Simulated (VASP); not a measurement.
# BiTe (Fm-3m) in VASP: settings compared

Aim: see how the results for BiTe move with the level of theory and the settings. Levels: r2SCAN, PBE. Tasks: relaxation of cell and atoms, single point.

Program: VASP 6.6.1. These are calculated values, not measurements. Logs are shortened: lines on timing, memory, paths and dates and some standing lists are left out, and cuts for length are marked.

### 1 The structure

The structure is cubic, space group Fm-3m (No. 225). Conventional cell: a = 6.470 Å, b = 6.470 Å, c = 6.470 Å, α = 90.00°, β = 90.00°, γ = 90.00°. Bi (site symmetry m-3m) has 6 Te at 3.23 Å as nearest neighbours. Around Te (site symmetry m-3m) lie 6 Bi at 3.23 Å.

### 2 Relaxation of cell and atoms, r2SCAN

Input file INCAR:

```
SYSTEM = BiTe
PREC = Accurate
ENCUT = 600
EDIFF = 1E-6
ISMEAR = -1
SIGMA = 0.05
LREAL = .False.
LASPH = .True.
NELM = 60
ALGO = Normal
ISIF = 3
LWAVE = .False.
LCHARG = .False.
METAGGA = R2SCAN
LMIXTAU = .True.
IBRION = 2
NSW = 60
EDIFFG = -0.01
```

Input file KPOINTS:

```
Automatic mesh
0
Gamma
  6 6 6
  0 0 0
```

Input file POSCAR:

```
BiTe
1.0
    0.0000000000      3.2350000000      3.2350000000
    3.2350000000      0.0000000000      3.2350000000
    3.2350000000      3.2350000000      0.0000000000
Bi Te
1 1
Direct
    0.0000000000      0.0000000000      0.0000000000
    0.5000000000      0.5000000000      0.5000000000
```

Potentials or basis: VASP PAW PBE potentials, release 64 (Bi_d, Te).

On the command line:

```sh
cat potpaw_PBE.64/Bi_d/POTCAR potpaw_PBE.64/Te/POTCAR > POTCAR
mpirun -np 1 vasp_std > vasp.out
```

OUTCAR:

```text
SYSTEM = BiTe
   PREC = Accurate
   ENCUT = 600
   EDIFF = 1E-6
   ISMEAR = -1
   LREAL = .False.
   LASPH = .True.
   NELM = 60
   ISIF = 3
   METAGGA = R2SCAN
   IBRION = 2
   NSW = 60
   EDIFFG = -0.01

 ion  position               nearest neighbor table
   1  0.000  0.000  0.000-   2 3.23   2 3.23   2 3.23   2 3.23   2 3.23   2 3.23
   2  0.500  0.500  0.500-   1 3.23   1 3.23   1 3.23   1 3.23   1 3.23   1 3.23

  LATTYP: Found a face centered cubic cell.
 ALAT       =     6.4700000000

  Lattice vectors:

 A1 = (   0.0000000000,   3.2350000000,   3.2350000000)
 A2 = (   3.2350000000,   0.0000000000,   3.2350000000)
 A3 = (   3.2350000000,   3.2350000000,   0.0000000000)

Analysis of symmetry for initial positions (statically):
=====================================================================
 Subroutine PRICEL returns:
 Original cell was already a primitive cell.

 Routine SETGRP: Setting up the symmetry group for a
 face centered cubic supercell.

 Subroutine GETGRP returns: Found 48 space group operations
 (whereof 48 operations were pure point group operations)
 out of a pool of 48 trial point group operations.

The static configuration has the point symmetry O_h .

Analysis of symmetry for dynamics (positions and initial velocities):
=====================================================================
 Subroutine PRICEL returns:
 Original cell was already a primitive cell.

 Routine SETGRP: Setting up the symmetry group for a
 face centered cubic supercell.

 Subroutine GETGRP returns: Found 48 space group operations
 (whereof 48 operations were pure point group operations)
 out of a pool of 48 trial point group operations.

The dynamic configuration has the point symmetry O_h .

 Subroutine INISYM returns: Found 48 space group operations
 (whereof 48 operations are pure point group operations),
 and found     1 'primitive' translations

----------------------------------------------------------------------------------------

                                     Primitive cell

  volume of cell :      67.7100

  direct lattice vectors                    reciprocal lattice vectors
     0.000000000  3.235000000  3.235000000    -0.154559505  0.154559505  0.154559505
     3.235000000  0.000000000  3.235000000     0.154559505 -0.154559505  0.154559505
     3.235000000  3.235000000  0.000000000     0.154559505  0.154559505 -0.154559505

  length of vectors
     4.574980874  4.574980874  4.574980874     0.267704916  0.267704916  0.267704916

  position of ions in fractional coordinates (direct lattice)
     0.000000000  0.000000000  0.000000000
     0.500000000  0.500000000  0.500000000

  ion indices of the primitive-cell ions
   primitive index   ion index
                 1           1
                 2           2

----------------------------------------------------------------------------------------

 KPOINTS: Automatic mesh

Automatic generation of k-mesh.
 Grid dimensions read from file:
 generate k-points for:    6    6    6

 Generating k-lattice:

  Cartesian coordinates                     Fractional coordinates (reciprocal lattice)
    -0.025759918  0.025759918  0.025759918     0.166666667  0.000000000  0.000000000
     0.025759918 -0.025759918  0.025759918     0.000000000  0.166666667  0.000000000
     0.025759918  0.025759918 -0.025759918     0.000000000  0.000000000  0.166666667

  Length of vectors
     0.044617486  0.044617486  0.044617486

  Shift w.r.t. Gamma in fractional coordinates (k-lattice)
     0.000000000  0.000000000  0.000000000

 Subroutine IBZKPT returns following result:
 ===========================================

 Found     16 irreducible k-points:

 Following reciprocal coordinates:
            Coordinates               Weight
  0.000000  0.000000  0.000000      1.000000
  0.166667  0.000000  0.000000      8.000000
  0.333333  0.000000  0.000000      8.000000
  0.500000  0.000000  0.000000      4.000000
  0.166667  0.166667  0.000000      6.000000
  0.333333  0.166667  0.000000     24.000000
[... 8 lines left out ...]
 -0.333333  0.333333  0.166667     24.000000
 -0.333333  0.500000  0.166667     12.000000
   k-points           NKPTS =     16   k-points in BZ     NKDIM =     16   number of bands    NBANDS=     14
   number of dos      NEDOS =    301   number of ions     NIONS =      2
   total plane-waves  NPLWV =  64000
   dimension x,y,z NGX =    40 NGY =   40 NGZ =   40
   dimension x,y,z NGXF=    80 NGYF=   80 NGZF=   80
   ions per type =               1   1
   NGX,Y,Z   is equivalent  to a cutoff of  14.54, 14.54, 14.54 a.u.
   NGXF,Y,Z  is equivalent  to a cutoff of  29.07, 29.07, 29.07 a.u.
 SYSTEM =  BiTe
   PREC   = accura    normal or accurate (medium, high low for compatibility)
   ISTART =      0    job   : 0-new  1-cont  2-samecut
   ICHARG =      2    charge: 1-file 2-atom 10-const
   ISPIN  =      1    spin polarized calculation?
   LNONCOLLINEAR =      F non collinear calculations
   LSORBIT =      F    spin-orbit coupling
   LASPH  =      T    aspherical Exc in radial PAW
   ENCUT  =  600.0 eV  44.10 Ry    6.64 a.u.   9.14  9.14  9.14*2*pi/ulx,y,z
   NELM   =     60;   NELMIN=  2; NELMDL= -5     # of ELM steps
   EDIFF  = 0.1E-05   stopping-criterion for ELM
   LREAL  =      F    real-space projection
   EDIFFG = -.1E-01   stopping-criterion for IOM
   NSW    =     60    number of steps for IOM
   IBRION =      2    ionic relax: 0-MD 1-quasi-New 2-CG
   NFREE  =      1    steps in history (QN), initial steepest desc. (CG)
   ISIF   =      3    stress and relaxation
   ISYM   =      2    0-nonsym 1-usesym 2-fastsym
   POTIM  = 0.5000    time-step for ionic-motion
   TEBEG  =    0.0;   TEEND  =   0.0 temperature during run
   PSTRESS=    0.0 pullay stress
   NELECT =      21.0000    total number of electrons
   NUPDOWN=      -1.0000    fix difference up-down
   EMIN   =  10.00;   EMAX   =-10.00  energy-range for DOS
   EFERMI =   0.00;   METHOD = LEGACY
   ISMEAR =    -1;   SIGMA  =   0.05  broadening in eV -4-tet -1-fermi 0-gaus
   EFERMI_NEDOS =   21; number of points for ismear=-14 and -15
   IALGO  =     38    algorithm
   IMIX   =      4    mixing-type and parameters
     AMIX     =   0.40;   BMIX     =  1.00
     AMIX_MAG =   1.60;   BMIX_MAG =  1.00
  volume/ion in A,a.u.               =      33.86       228.46
  Fermi-wavevector in a.u.,A,eV,Ry     =   1.108146  2.094092 16.707785  1.227988
  Thomas-Fermi vector in A             =   2.244669
   LORBIT       =      0    0 simple, 1 ext, 2 COOP (PROOUT), +10 PAW based schemes
   METAGGA = R2SCAN    functional components
   LHFCALC =     F    Hartree Fock is set to
   AEXX    =    0.0000 exact exchange contribution
   IVDW    =     0    specifies the selected vdW correction
   LEPSILON=     F    determine dielectric tensor
   LRPA    =     F    only Hartree local field effects (RPA)
 conjugate gradient relaxation of ions
 non-spin polarized calculation
  energy-cutoff  :      600.00
  volume of cell :       67.71
 maximum number of plane-waves:      2285
 NGX is ok and might be reduce to    40
   NGX = 19   NGY = 19   NGZ = 19

 number of electron      21.0000002 magnetization

 Free energy of the ion-electron system (eV)
  ---------------------------------------------------
  ext. energy  EPLUGINS =         0.00000000
  ---------------------------------------------------
  free energy    TOTEN  =       -84.02684895 eV

  energy without entropy =      -84.00833885  energy(sigma->0) =      -84.01759390

 E-fermi :   6.5263     XC(G=0):  -9.9995

 val. band max:        6.4755928201   @ k =  -0.3333   0.1667   0.0000
 cond. band min:       6.5782531160   @ k =   0.3333   0.0000   0.0000
 fundamental gap:      0.1026602959
 Fermi energy:         6.5263086870

 k-point     1 :       0.0000    0.0000    0.0000
  band No.  band energies     occupation
      1     -17.2969      2.00000
      2     -17.2969      2.00000
      3     -17.2915      2.00000
      4     -17.2915      2.00000
      5     -17.2915      2.00000
      6      -7.5572      2.00000
      7      -1.7116      2.00000
      8       3.7942      2.00000
      9       3.7942      2.00000
     10       3.7942      2.00000
     11       8.8422      0.00000
     12       8.8422      0.00000
     13       8.8422      0.00000
     14      11.6026      0.00000

 k-point     2 :       0.1667    0.0000    0.0000
  band No.  band energies     occupation
      1     -17.2981      2.00000
      2     -17.2981      2.00000
      3     -17.2910      2.00000
      4     -17.2899      2.00000
      5     -17.2899      2.00000
      6      -7.2955      2.00000
      7      -2.3757      2.00000
      8       3.8888      2.00000
      9       3.8888      2.00000
     10       4.0982      2.00000
     11       7.9030      0.00000
     12       7.9547      0.00000
     13       7.9547      0.00000
     14      11.4823      0.00000

 k-point     3 :       0.3333    0.0000    0.0000
  band No.  band energies     occupation
      1     -17.3008      2.00000
      2     -17.3008      2.00000
      3     -17.2901      2.00000
      4     -17.2862      2.00000
      5     -17.2862      2.00000
      6      -6.5309      2.00000
      7      -3.8015      2.00000
      8       4.1879      2.00000
      9       4.1879      2.00000
     10       4.6104      2.00000
     11       6.5783      0.52273
     12       6.6038      0.35031
     13       6.6038      0.35031
     14      12.4344      0.00000

 k-point     4 :       0.5000    0.0000    0.0000
  band No.  band energies     occupation
      1     -17.3023      2.00000
      2     -17.3023      2.00000
      3     -17.2896      2.00000
      4     -17.2843      2.00000
      5     -17.2843      2.00000
      6      -5.4908      2.00000
      7      -5.1256      2.00000
      8       4.4791      2.00000
      9       4.4791      2.00000
     10       4.9552      2.00000
     11       5.9006      1.99999
     12       5.9064      1.99999
     13       5.9064      1.99999
     14      14.4230      0.00000

 k-point     5 :       0.1667    0.1667    0.0000
  band No.  band energies     occupation
      1     -17.3007      2.00000
      2     -17.2957      2.00000
      3     -17.2924      2.00000
      4     -17.2889      2.00000
      5     -17.2889      2.00000
      6      -7.2140      2.00000
      7      -2.4380      2.00000
      8       3.3421      2.00000
      9       3.3421      2.00000
     10       4.9095      2.00000
     11       6.4333      1.73050
[... 140 lines left out ...]
 k-point    14 :       0.5000    0.3333    0.1667
  band No.  band energies     occupation
      1     -17.3065      2.00000
      2     -17.2971      2.00000
      3     -17.2910      2.00000
      4     -17.2848      2.00000
      5     -17.2834      2.00000
      6      -5.9858      2.00000
      7      -4.0455      2.00000
      8       2.0866      2.00000
      9       2.4921      2.00000
     10       4.1192      2.00000
     11       7.0750      0.00003
     12       8.7021      0.00000
     13       9.9544      0.00000
     14      10.9581      0.00000

 k-point    15 :      -0.3333    0.3333    0.1667
  band No.  band energies     occupation
      1     -17.3069      2.00000
      2     -17.2982      2.00000
      3     -17.2880      2.00000
      4     -17.2871      2.00000
      5     -17.2819      2.00000
      6      -5.2113      2.00000
      7      -4.8329      2.00000
      8       1.8218      2.00000
      9       1.8551      2.00000
     10       4.8080      2.00000
     11       6.2209      1.99556
     12       9.7704      0.00000
     13       9.9160      0.00000
     14      12.2389      0.00000

 k-point    16 :      -0.3333    0.5000    0.1667
  band No.  band energies     occupation
      1     -17.3102      2.00000
      2     -17.2954      2.00000
      3     -17.2916      2.00000
      4     -17.2842      2.00000
      5     -17.2804      2.00000
      6      -5.3590      2.00000
      7      -4.3716      2.00000
      8       0.9604      2.00000
      9       1.7668      2.00000
     10       3.8282      2.00000
     11       7.6372      0.00000
     12      10.1164      0.00000
     13      10.9770      0.00000
     14      11.2926      0.00000

------------------------ aborting loop because EDIFF is reached ----------------------------------------

  FORCE on cell =-STRESS in cart. coord.  units (eV):
  Direction    XX          YY          ZZ          XY          YZ          ZX
  --------------------------------------------------------------------------------------
  -------------------------------------------------------------------------------------
  Total        0.0118017      0.0118017      0.0118017      0.0000000      0.0000000      0.0000000
  in kB        0.2792558      0.2792558      0.2792558      0.0000000      0.0000000      0.0000000
  external PRESSURE =       0.2792558 kB  Pullay stress =       0.0000000 kB

 VOLUME and BASIS-vectors are now :
 -----------------------------------------------------------------------------
  energy-cutoff  :      600.00
  volume of cell :       67.71
      direct lattice vectors                 reciprocal lattice vectors
     0.000000000  3.235000000  3.235000000    -0.154559505  0.154559505  0.154559505
     3.235000000  0.000000000  3.235000000     0.154559505 -0.154559505  0.154559505
     3.235000000  3.235000000  0.000000000     0.154559505  0.154559505 -0.154559505

 POSITION                                       TOTAL-FORCE (eV/Angst)
 -----------------------------------------------------------------------------------
      0.00000      0.00000      0.00000        -0.000000      0.000000      0.000000
      3.23500      3.23500      3.23500         0.000000     -0.000000     -0.000000
 -----------------------------------------------------------------------------------
    total drift:                                0.000000     -0.000000     -0.000000

  FREE ENERGIE OF THE ION-ELECTRON SYSTEM (eV)
  ---------------------------------------------------
  free  energy   TOTEN  =       -84.0268489471 eV

  energy  without entropy=      -84.0083388529  energy(sigma->0) =      -84.01759390

 reached required accuracy - stopping structural energy minimisation
```

Wall time 84 s (1 thread of Intel Xeon Platinum 8488C (Sapphire Rapids), shared host); peak memory 0.26 GiB.

What came out:

```
Free energy             : -84.0268 eV
Pressure after relaxing : 0.0 GPa
Band gap on the k mesh  : none (metal or under the smearing width)
```

Final structure:
```cif
data_structure
_symmetry_space_group_name_H-M 'P 1'
_symmetry_Int_Tables_number 1
_cell_length_a 4.5750
_cell_length_b 4.5750
_cell_length_c 4.5750
_cell_angle_alpha 60.000
_cell_angle_beta 60.000
_cell_angle_gamma 60.000
_cell_volume 67.71
loop_
_atom_site_label
_atom_site_type_symbol
_atom_site_fract_x
_atom_site_fract_y
_atom_site_fract_z
_atom_site_occupancy
Bi1 Bi 0.00000 0.00000 0.00000 1
Te1 Te 0.50000 0.50000 0.50000 1
```

Caveat: the relaxation stopped at its first step, so nothing moved; the PAW data sets were made with another functional, which shifts forces and pressure a little; spin-orbit coupling is left out, which moves the levels of the heavy elements.

### 3 Single point, PBE

Input file INCAR:

```
SYSTEM = BiTe
PREC     = Accurate       ! precision mode
ENCUT    = 450            ! plane-wave cutoff, eV
EDIFF    = 1E-7           ! SCF threshold, eV
ISMEAR   = 0              ! smearing method
SIGMA    = 0.02           ! smearing width, eV
LREAL    = .FALSE.        ! projectors in reciprocal space
LASPH    = .TRUE.         ! aspherical terms in the spheres
NELM     = 100            ! most SCF steps
ALGO     = Fast           ! electronic algorithm
ISIF     = 2              ! what is computed and relaxed
LWAVE    = .FALSE.        ! write WAVECAR
LCHARG   = .FALSE.        ! write CHGCAR
GGA      = PE             ! functional
NBANDS   = 18             ! bands
```

Input file KPOINTS:

```
regular mesh
0
G
  5 5 5
  0 0 0
```

POSCAR is that of step 2.

Potentials or basis: VASP PAW PBE potentials, release 64 (Bi_d_GW, Te_GW).

On the command line:

```sh
cat potpaw_PBE.64/Bi_d_GW/POTCAR potpaw_PBE.64/Te_GW/POTCAR > POTCAR
mpirun -np 1 vasp_std > vasp.out
```

Wall time 8 s (1 thread of Intel Xeon 6975P-C (Granite Rapids), shared host); peak memory 0.18 GiB.

The run converged. Its results:

```
Free energy            : -7.1650 eV
Pressure               : 0.4 GPa
Band gap on the k mesh : none (metal or under the smearing width)
```

Levels at points of the mesh, in eV from the Fermi level:
```tsv
k point	band 7	band 8	band 9	band 10	band 11	band 12	band 13	band 14	band 15	band 16
(0.00, 0.00, 0.00)	-13.64	-8.24	-2.66	-2.66	-2.66	2.04	2.04	2.04	4.58	4.58
```

Caveat: spin-orbit coupling is left out, which moves the levels of the heavy elements.

### 4 Single point, PBE

Input file INCAR:

```
SYSTEM = BiTe
  ALGO = Fast
  EDIFF = 1E-7
  ENCUT = 500
  GGA = PE
  ISIF = 2
  ISMEAR = 0
  LASPH = .TRUE.
  LCHARG = .TRUE.
  LELF = .TRUE.
  LREAL = .FALSE.
  LVHAR = .TRUE.
  LWAVE = .FALSE.
  NBANDS = 18
  NELM = 80
  PREC = Accurate
  SIGMA = 0.02
```

Input file KPOINTS:

```
k-points
0
G
  4 4 4
  0 0 0
```

POSCAR is that of step 3.

On the command line:

```sh
cat potpaw_PBE.64/Bi_d_GW/POTCAR potpaw_PBE.64/Te_GW/POTCAR > POTCAR
mpirun -np 1 vasp_std > vasp.out
```

Wall time 14 s (1 thread of AMD EPYC 9R45 (Zen 5), shared host); peak memory 0.18 GiB.

It converged, with:

```yaml
Free_energy: -7.1927 eV
Pressure: 0.2 GPa
Band_gap_on_the_k_mesh: none (metal or under the smearing width)
```

Levels at points of the mesh, in eV from the Fermi level:
```tsv
k point	band 9	band 10	band 11	band 12	band 13	band 14
(0.00, 0.00, 0.00)	-2.53	-2.53	-2.53	2.18	2.18	2.18
(0.50, 0.00, 0.00)	-1.91	-1.91	-1.58	-0.79	-0.60	-0.60
(0.50, 0.50, 0.00)	-5.64	-4.00	-4.00	2.28	3.61	3.61
```

Caveat: the k mesh is coarse (spacing up to 0.42 Å⁻¹), so the values aren't converged; spin-orbit coupling is left out, which moves the levels of the heavy elements.

[end of part 1 of 2]
